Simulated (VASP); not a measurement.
# GaP (F-43m) in VASP: single point with HSE06

Aim: the single point of GaP with HSE06.

Program: VASP 6.6.1. These are calculated values, not measurements. Logs are shortened: lines on timing, memory, paths and dates and some standing lists are left out, and cuts for length are marked.

## 1. The cell of the first run

It takes space group F-43m (No. 216, cubic). The conventional cell has a = 5.505 Å, b = 5.505 Å, c = 5.505 Å, α = 90.00°, β = 90.00°, γ = 90.00°. Within 3.1 Å of Ga (site symmetry -43m) lie 4 P at 2.38 Å. P (site symmetry -43m) has 4 Ga at 2.38 Å within 3.1 Å.

## 2. Single point, HSE06

Contents of POSCAR:

```
GaP
1.0
   -5.5051284800      5.5051284800     -5.5051284800
    5.5051284800      5.5051284800      5.5051284800
    5.5051284800     -5.5051284800     -5.5051284800
Ga P
16 16
Direct
    0.0000000000      0.0000000000      0.0000000000
    0.0000000000      0.2500000000      0.7500000000
    0.0000000000      0.5000000000      0.5000000000
    0.0000000000      0.7500000000      0.2500000000
    0.2500000000      0.0000000000      0.7500000000
    0.2500000000      0.2500000000      0.5000000000
    0.2500000000      0.5000000000      0.2500000000
    0.2500000000      0.7500000000      0.0000000000
    0.5000000000      0.0000000000      0.5000000000
    0.5000000000      0.2500000000      0.2500000000
    0.5000000000      0.5000000000      0.0000000000
    0.5000000000      0.7500000000      0.7500000000
    0.7500000000      0.0000000000      0.2500000000
    0.7500000000      0.2500000000      0.0000000000
    0.7500000000      0.5000000000      0.7500000000
    0.7500000000      0.7500000000      0.5000000000
    0.0000000000      0.0000000000      0.7500000000
    0.0000000000      0.2500000000      0.5000000000
    0.0000000000      0.5000000000      0.2500000000
    0.0000000000      0.7500000000      0.0000000000
    0.2500000000      0.0000000000      0.5000000000
    0.2500000000      0.2500000000      0.2500000000
    0.2500000000      0.5000000000      0.0000000000
    0.2500000000      0.7500000000      0.7500000000
    0.5000000000      0.0000000000      0.2500000000
    0.5000000000      0.2500000000      0.0000000000
    0.5000000000      0.5000000000      0.7500000000
    0.5000000000      0.7500000000      0.5000000000
    0.7500000000      0.0000000000      0.0000000000
    0.7500000000      0.2500000000      0.7500000000
    0.7500000000      0.5000000000      0.5000000000
    0.7500000000      0.7500000000      0.2500000000
```

Contents of INCAR.step1:

```
SYSTEM = GaP
PREC = Accurate
ENCUT = 520
EDIFF = 1E-5
ISMEAR = 0
SIGMA = 0.01
LREAL = Auto
LASPH = .True.
NELM = 60
ALGO = Normal
ISIF = 2
LWAVE = .True.
LCHARG = .False.
GGA = PE
NBANDS = 166
LUSENCCL = .False.
```

Contents of INCAR.step2:

```
SYSTEM = GaP
PREC = Accurate
ENCUT = 520
EDIFF = 1E-6
ISMEAR = 0
SIGMA = 0.01
LREAL = Auto
LASPH = .True.
NELM = 60
ALGO = Normal
ISIF = 2
LWAVE = .False.
LCHARG = .False.
GGA = PE
LHFCALC = .True.
HFSCREEN = 0.2079
PRECFOCK = Fast
ISTART = 1
NBANDS = 166
LUSENCCL = .False.
```

Contents of KPOINTS:

```
regular mesh
0
Gamma
  1 1 1
  0 0 0
```

Potentials or basis: VASP PAW PBE potentials, release 64 (Ga_d, P).

Command:

```bash
> cat potpaw_PBE.64/Ga_d/POTCAR potpaw_PBE.64/P/POTCAR > POTCAR
> cp INCAR.step1 INCAR
> mpirun -np 1 vasp_gam > vasp.out
> cp INCAR.step2 INCAR
> mpirun -np 1 vasp_gam > vasp.out
```

OUTCAR:

```text
SYSTEM = GaP
   PREC = Accurate
   ENCUT = 520
   EDIFF = 1E-6
   ISMEAR = 0
   LREAL = Auto
   LASPH = .True.
   NELM = 60
   ISIF = 2
   GGA = PE
   LHFCALC = .True.
   HFSCREEN = 0.2079
   PRECFOCK = Fast
   ISTART = 1

 ion  position               nearest neighbor table
   1  0.000  0.000  0.000-  17 2.38  20 2.38  22 2.38  29 2.38
   2  0.000  0.250  0.750-  17 2.38  18 2.38  23 2.38  30 2.38
   3  0.000  0.500  0.500-  18 2.38  19 2.38  24 2.38  31 2.38
   4  0.000  0.750  0.250-  19 2.38  20 2.38  21 2.38  32 2.38
   5  0.250  0.000  0.750-  17 2.38  21 2.38  24 2.38  26 2.38
   6  0.250  0.250  0.500-  18 2.38  21 2.38  22 2.38  27 2.38
[... 24 lines left out ...]
  31  0.750  0.500  0.500-   3 2.38  10 2.38  15 2.38  16 2.38
  32  0.750  0.750  0.250-   4 2.38  11 2.38  13 2.38  16 2.38

  LATTYP: Found a body centered cubic cell.
 ALAT       =    11.0102569600

  Lattice vectors:

 A1 = (  -5.5051284800,   5.5051284800,  -5.5051284800)
 A2 = (   5.5051284800,   5.5051284800,   5.5051284800)
 A3 = (   5.5051284800,  -5.5051284800,  -5.5051284800)

Analysis of symmetry for initial positions (statically):
=====================================================================
 Subroutine PRICEL returns following result:

  LATTYP: Found a face centered cubic cell.
 ALAT       =     5.5051284800

  Lattice vectors:

 A1 = (   2.7525642400,   0.0000000000,   2.7525642400)
 A2 = (   0.0000000000,  -2.7525642400,   2.7525642400)
 A3 = (   2.7525642400,  -2.7525642400,   0.0000000000)

  16 primitive cells build up your supercell.

 Routine SETGRP: Setting up the symmetry group for a
 body centered cubic supercell.

 Subroutine GETGRP returns: Found 24 space group operations
 (whereof 24 operations were pure point group operations)
 out of a pool of 48 trial point group operations.

The static configuration has the point symmetry T_d .

Analysis of symmetry for dynamics (positions and initial velocities):
=====================================================================
 Subroutine PRICEL returns following result:

  LATTYP: Found a face centered cubic cell.
 ALAT       =     5.5051284800

  Lattice vectors:

 A1 = (   2.7525642400,   0.0000000000,   2.7525642400)
 A2 = (   0.0000000000,  -2.7525642400,   2.7525642400)
 A3 = (   2.7525642400,  -2.7525642400,   0.0000000000)

  16 primitive cells build up your supercell.
[... 96 lines left out ...]
   NUPDOWN=      -1.0000    fix difference up-down
   EMIN   =  10.00;   EMAX   =-10.00  energy-range for DOS
   EFERMI =   0.00;   METHOD = LEGACY
   ISMEAR =     0;   SIGMA  =   0.01  broadening in eV -4-tet -1-fermi 0-gaus
   EFERMI_NEDOS =   21; number of points for ismear=-14 and -15
   IALGO  =     38    algorithm
   IMIX   =      1    mixing-type and parameters
     AMIX     =   0.40;   BMIX     =  1.00
     AMIX_MAG =   1.60;   BMIX_MAG =  1.00
  volume/ion in A,a.u.               =      20.86       140.74
  Fermi-wavevector in a.u.,A,eV,Ry     =   1.237138  2.337852 20.823864  1.530511
  Thomas-Fermi vector in A             =   2.371718
   LORBIT       =      0    0 simple, 1 ext, 2 COOP (PROOUT), +10 PAW based schemes
   GGA     = PE    functional components
   LHFCALC =     T    Hartree Fock is set to
   PRECFOCK=fast      Normal, Fast or Accurate (Low or Medium for compatibility)
   ENCUT4O =  -1.0   cutoff for four orbital integrals eV
   NKREDX  =     1    reduce k-point grid by
   NKREDY  =     1    reduce k-point grid by
   NKREDZ  =     1    reduce k-point grid by
   AEXX    =    0.2500 exact exchange contribution
   HFSCREEN=    0.2079 screening length (either q_TF or 0.3 A-1)
   HFSCREENC=   0.2079 screening length for correlation (either q_TF or 0.3 A-1)
   ENCUTFOCK=  -1.0 apply spherical cutoff to Coloumb kernel
   IVDW    =     0    specifies the selected vdW correction
   LEPSILON=     F    determine dielectric tensor
   LRPA    =     F    only Hartree local field effects (RPA)
 non-spin polarized calculation
 Gauss-broadening in eV      SIGMA  =   0.01
  energy-cutoff  :      520.00
  volume of cell :      667.36
 maximum number of plane-waves:      8979
 NGX is ok and might be reduce to    70
  NGX = 36; NGY = 36; NGZ = 36

 number of electron     288.0000159 magnetization

 Free energy of the ion-electron system (eV)
  ---------------------------------------------------
  ext. energy  EPLUGINS =         0.00000000
  ---------------------------------------------------
  free energy    TOTEN  =      -170.14759163 eV

  energy without entropy =     -170.14759163  energy(sigma->0) =     -170.14759163

 E-fermi :   3.9950     XC(G=0):  -8.0299

 val. band max:        3.9147170844   @ k =   0.0000   0.0000   0.0000
 cond. band min:       6.3381912119   @ k =   0.0000   0.0000   0.0000
 fundamental gap:      2.4234741275
 Fermi energy:         3.9950463335

 k-point     1 :       0.0000    0.0000    0.0000
  band No.  band energies     occupation
      1     -13.1894      2.00000
      2     -13.1894      2.00000
      3     -13.1894      2.00000
      4     -13.1545      2.00000
      5     -13.1545      2.00000
      6     -13.1545      2.00000
[... 148 lines left out ...]
    155       7.9683      0.00000
    156       7.9683      0.00000
 [bands above 156 left out]

------------------------ aborting loop because EDIFF is reached ----------------------------------------

  FORCE on cell =-STRESS in cart. coord.  units (eV):
  Direction    XX          YY          ZZ          XY          YZ          ZX
  --------------------------------------------------------------------------------------
  -------------------------------------------------------------------------------------
  Total       -6.7018860     -6.7018860     -6.7018860      0.0000000      0.0000000      0.0000000
  in kB      -16.0896002    -16.0896002    -16.0896002      0.0000000      0.0000000      0.0000000
  external PRESSURE =     -16.0896002 kB  Pullay stress =       0.0000000 kB

 VOLUME and BASIS-vectors are now :
 -----------------------------------------------------------------------------
  energy-cutoff  :      520.00
  volume of cell :      667.36
      direct lattice vectors                 reciprocal lattice vectors
    -5.505128480  5.505128480 -5.505128480     0.000000000  0.090824402 -0.090824402
     5.505128480  5.505128480  5.505128480     0.090824402  0.090824402  0.000000000
     5.505128480 -5.505128480 -5.505128480     0.090824402  0.000000000 -0.090824402

 POSITION                                       TOTAL-FORCE (eV/Angst)
 -----------------------------------------------------------------------------------
      0.00000      0.00000      0.00000         0.000000     -0.000000     -0.000000
      5.50513     -2.75256     -2.75256         0.000000     -0.000000      0.000000
      5.50513      0.00000      0.00000        -0.000000     -0.000000      0.000000
      5.50513      2.75256      2.75256        -0.000000     -0.000000      0.000000
      2.75256     -2.75256     -5.50513         0.000000     -0.000000      0.000000
      2.75256      0.00000     -2.75256        -0.000000      0.000000      0.000000
[... 24 lines left out ...]
      1.37628      4.12885     -4.12885         0.000000      0.000000     -0.000000
      1.37628      6.88141     -1.37628        -0.000000      0.000000     -0.000000
 -----------------------------------------------------------------------------------
    total drift:                               -0.000147      0.000336     -0.000273

  FREE ENERGIE OF THE ION-ELECTRON SYSTEM (eV)
  ---------------------------------------------------
  free  energy   TOTEN  =      -170.1475916265 eV

  energy  without entropy=     -170.1475916265  energy(sigma->0) =     -170.14759163
```

OSZICAR.step1:

```text
N       E                     dE             d eps       ncg     rms          rms(c)
DAV:   1     0.481983796846E+04    0.48198E+04   -0.12360E+05   380   0.299E+03
DAV:   2     0.117061215465E+04   -0.36492E+04   -0.35170E+04   332   0.868E+02
DAV:   3     0.207082062304E+02   -0.11499E+04   -0.10989E+04   410   0.283E+02
DAV:   4    -0.135247435214E+03   -0.15596E+03   -0.14836E+03   388   0.951E+01
DAV:   5    -0.146716287422E+03   -0.11469E+02   -0.11357E+02   448   0.277E+01    0.175E+01
DAV:   6    -0.142819789278E+03    0.38965E+01   -0.14026E+01   488   0.175E+01    0.102E+01
DAV:   7    -0.142437275261E+03    0.38251E+00   -0.60925E+00   408   0.475E+00    0.371E+00
DAV:   8    -0.142439478249E+03   -0.22030E-02   -0.83834E-01   392   0.479E+00    0.111E+00
DAV:   9    -0.142449647836E+03   -0.10170E-01   -0.13061E-01   370   0.203E+00    0.246E-01
DAV:  10    -0.142452296568E+03   -0.26487E-02   -0.20007E-02   480   0.403E-01    0.149E-01
DAV:  11    -0.142455116690E+03   -0.28201E-02   -0.93289E-03   364   0.240E-01    0.238E-01
DAV:  12    -0.142454115301E+03    0.10014E-02   -0.27058E-03   424   0.186E-01    0.345E-02
DAV:  13    -0.142454120473E+03   -0.51721E-05   -0.49409E-04   384   0.493E-02    0.136E-02
DAV:  14    -0.142454123895E+03   -0.34213E-05   -0.27685E-05   272   0.171E-02
   1 F= -.14245412E+03 E0= -.14245412E+03  d E =-.184750E-13
```

It took 6 min on 1 × NVIDIA H100 80GB with 1 thread of AMD EPYC 7R13 (Zen 3), shared host; peak memory 1.6 GiB.

What came out:

| Quantity | Value |
| --- | --- |
| Free energy | -170.1476 eV |
| Pressure | -1.6 GPa |
| Band gap on the k mesh | 2.42 eV |

Caveat: the k points lie up to 0.81 Å⁻¹ apart; the PAW data sets were made with another functional, which shifts forces and pressure a little; an odd mesh through Γ misses points on the zone boundary, where band edges can lie.
